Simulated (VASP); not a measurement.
# ZnIn2O4 (Fd-3m) in VASP: a series of runs, part 2 of 2

VASP 6.6.1.

### 3 Single point, r2SCAN (13.96 Å³/atom)

This run uses another cell than the first one, of 13.96 Å³/atom.

POSCAR reads:

```
ZnIn2O4
1.0
    0.0000000000      4.6065765673      4.6065765673
    4.6065765673      0.0000000000      4.6065765673
    4.6065765673      4.6065765673      0.0000000000
Zn In O
2 4 8
Direct
    0.2500000000      0.2500000000      0.2500000000
    0.0000000000      0.0000000000      0.0000000000
    0.6250000000      0.6250000000      0.1250000000
    0.6250000000      0.1250000000      0.6250000000
    0.1250000000      0.6250000000      0.6250000000
    0.6250000000      0.6250000000      0.6250000000
    0.3829167114      0.3829167114      0.3829167114
    0.8512498659      0.3829167114      0.3829167114
    0.3829167114      0.8512498659      0.3829167114
    0.3829167114      0.3829167114      0.8512498659
    0.8670832886      0.8670832886      0.3987501341
    0.8670832886      0.3987501341      0.8670832886
    0.8670832886      0.8670832886      0.8670832886
    0.3987501341      0.8670832886      0.8670832886
```

INCAR.step1 reads:

```
PREC     = Accurate       # precision mode
ENCUT    = 520            # plane-wave cutoff, eV
ISMEAR   = 0              # smearing method
SIGMA    = 0.02           # smearing width, eV
LREAL    = False          # projectors in reciprocal space
LASPH    = True           # aspherical terms in the spheres
NELM     = 80             # most SCF steps
NBANDS   = 75             # bands
GGA      = PE             # functional
ALGO     = Normal         # electronic algorithm
EDIFF    = 1E-4           # SCF threshold, eV
LWAVE    = True           # write WAVECAR
LCHARG   = False          # write CHGCAR
```

INCAR.step2 reads:

```
PREC     = Accurate       # precision mode
ENCUT    = 520            # plane-wave cutoff, eV
EDIFF    = 1E-6           # SCF threshold, eV
ISMEAR   = 0              # smearing method
SIGMA    = 0.02           # smearing width, eV
LREAL    = False          # projectors in reciprocal space
LASPH    = True           # aspherical terms in the spheres
NELM     = 80             # most SCF steps
ALGO     = Normal         # electronic algorithm
ISIF     = 2              # what is computed and relaxed
LWAVE    = False          # write WAVECAR
LCHARG   = True           # write CHGCAR
METAGGA  = R2SCAN         # meta-GGA
LMIXTAU  = True         
LELF     = True           # ELF
LVHAR    = True         
NBANDS   = 75             # bands
ISTART   = 1
```

KPOINTS reads:

```
regular mesh
0
Gamma
  6 6 6
```

Potentials or basis: VASP PAW PBE potentials, release 64 (Zn, In_d, O).

The run is started by

```sh
$ cat potpaw_PBE.64/Zn/POTCAR potpaw_PBE.64/In_d/POTCAR potpaw_PBE.64/O/POTCAR > POTCAR
$ cp INCAR.step1 INCAR
$ mpirun -np 1 vasp_std > vasp.out
$ cp INCAR.step2 INCAR
$ mpirun -np 1 vasp_std > vasp.out
```

OUTCAR:

```text
PREC = Accurate
   ENCUT = 520
   EDIFF = 1E-6
   ISMEAR = 0
   LREAL = False
   LASPH = True
   NELM = 80
   ISIF = 2
   METAGGA = R2SCAN
   ISTART = 1

 ion  position               nearest neighbor table
   1  0.250  0.250  0.250-   8 2.12   9 2.12  10 2.12   7 2.12
   2  0.000  0.000  0.000-  11 2.12  12 2.12  14 2.12  13 2.12
   3  0.625  0.625  0.125-   7 2.23  13 2.23   9 2.23  12 2.23   8 2.23  14 2.23   6 3.26   4 3.26
                             5 3.26   6 3.26   4 3.26   5 3.26
   4  0.625  0.125  0.625-   7 2.23  13 2.23  10 2.23  11 2.23   8 2.23  14 2.23   6 3.26   3 3.26
[... 1466 lines left out ...]
  energy-cutoff  :      520.00
  volume of cell :      195.51
      direct lattice vectors                 reciprocal lattice vectors
     0.000000000  4.606576567  4.606576567    -0.108540473  0.108540473  0.108540473
     4.606576567  0.000000000  4.606576567     0.108540473 -0.108540473  0.108540473
     4.606576567  4.606576567  0.000000000     0.108540473  0.108540473 -0.108540473

 POSITION                                       TOTAL-FORCE (eV/Angst)
 -----------------------------------------------------------------------------------
      2.30329      2.30329      2.30329        -0.000000     -0.000000     -0.000000
      0.00000      0.00000      0.00000        -0.000000     -0.000000     -0.000000
      3.45493      3.45493      5.75822        -0.000000     -0.000000     -0.000000
      3.45493      5.75822      3.45493        -0.000000     -0.000000     -0.000000
      5.75822      3.45493      3.45493        -0.000000     -0.000000     -0.000000
      5.75822      5.75822      5.75822        -0.000000     -0.000000     -0.000000
      3.52787      3.52787      3.52787        -0.027023     -0.027023     -0.027023
      3.52787      5.68528      5.68528        -0.027023      0.027023      0.027023
      5.68528      3.52787      5.68528         0.027023     -0.027023      0.027023
      5.68528      5.68528      3.52787         0.027023      0.027023     -0.027023
      5.83116      5.83116      7.98857        -0.027023     -0.027023      0.027023
      5.83116      7.98857      5.83116        -0.027023      0.027023     -0.027023
      7.98857      7.98857      7.98857         0.027023      0.027023      0.027023
      7.98857      5.83116      5.83116         0.027023     -0.027023     -0.027023
 -----------------------------------------------------------------------------------
    total drift:                               -0.000000     -0.000000      0.000000

  FREE ENERGIE OF THE ION-ELECTRON SYSTEM (eV)
  ---------------------------------------------------
  free  energy   TOTEN  =      -179.8934650387 eV

  energy  without entropy=     -179.8934650387  energy(sigma->0) =     -179.89346504
```

OUTCAR.step1:

```text
PREC = Accurate
   ENCUT = 520
   ISMEAR = 0
   LREAL = False
   LASPH = True
[... 1495 lines left out ...]
      5.83116      5.83116      7.98857        -0.107518     -0.107518      0.107518
      5.83116      7.98857      5.83116        -0.107518      0.107518     -0.107518
      7.98857      7.98857      7.98857         0.107518      0.107518      0.107518
      7.98857      5.83116      5.83116         0.107518     -0.107518     -0.107518
 -----------------------------------------------------------------------------------
    total drift:                               -0.000000     -0.000000      0.000000

  FREE ENERGIE OF THE ION-ELECTRON SYSTEM (eV)
  ---------------------------------------------------
  free  energy   TOTEN  =       -73.0186331882 eV

  energy  without entropy=      -73.0186331882  energy(sigma->0) =      -73.01863319
```

OSZICAR.step1:

```text
N       E                     dE             d eps       ncg     rms          rms(c)
DAV:   1     0.179022045548E+04    0.17902E+04   -0.57028E+04  2424   0.232E+03
DAV:   2     0.328206854476E+03   -0.14620E+04   -0.13995E+04  2440   0.654E+02
DAV:   3    -0.447807656808E+02   -0.37299E+03   -0.35802E+03  2603   0.281E+02
DAV:   4    -0.851385870195E+02   -0.40358E+02   -0.39773E+02  3256   0.959E+01
DAV:   5    -0.861644530817E+02   -0.10259E+01   -0.10202E+01  2944   0.175E+01    0.245E+01
DAV:   6    -0.723656465834E+02    0.13799E+02   -0.49313E+01  4168   0.735E+01    0.175E+01
DAV:   7    -0.731681345554E+02   -0.80249E+00   -0.11881E+01  2776   0.154E+01    0.631E+00
DAV:   8    -0.730483659422E+02    0.11977E+00   -0.10799E+00  3720   0.561E+00    0.351E+00
DAV:   9    -0.730302659534E+02    0.18100E-01   -0.23999E-01  4152   0.519E+00    0.101E+00
DAV:  10    -0.730168788172E+02    0.13387E-01   -0.70545E-02  3381   0.240E+00    0.354E-01
DAV:  11    -0.730180351461E+02   -0.11563E-02   -0.12072E-02  2904   0.850E-01    0.266E-01
DAV:  12    -0.730190447721E+02   -0.10096E-02   -0.30482E-03  2970   0.382E-01    0.216E-01
DAV:  13    -0.730186213377E+02    0.42343E-03   -0.22239E-03  2872   0.297E-01    0.246E-02
DAV:  14    -0.730186331882E+02   -0.11851E-04   -0.10345E-04  1536   0.141E-01
   1 F= -.73018633E+02 E0= -.73018633E+02  d E =-.110311E-15
```

Wall time 52 min (1 thread of Intel Xeon 8259CL, shared host); peak memory 0.49 GiB.

What came out:

- Free energy: -179.8935 eV
- Pressure: -11.3 GPa
- Largest force: 0.047 eV/Å
- Band gap on the k mesh: 1.48 eV (least direct gap 1.50 eV)

Forces on the atoms (eV/Å):
```
Zn   0.000  0.000  0.000
Zn   0.000  0.000  0.000
In   0.000  0.000  0.000
In   0.000  0.000  0.000
In   0.000  0.000  0.000
In   0.000  0.000  0.000
O   -0.027 -0.027 -0.027
O   -0.027  0.027  0.027
O    0.027 -0.027  0.027
O    0.027  0.027 -0.027
O   -0.027 -0.027  0.027
O   -0.027  0.027 -0.027
O    0.027  0.027  0.027
O    0.027 -0.027 -0.027
```

Caveat: the cell stands under tension; the PAW data sets were made with another functional, which shifts forces and pressure a little; spin-orbit coupling is left out, which moves the levels of the heavy elements. A k mesh can miss the band edges.
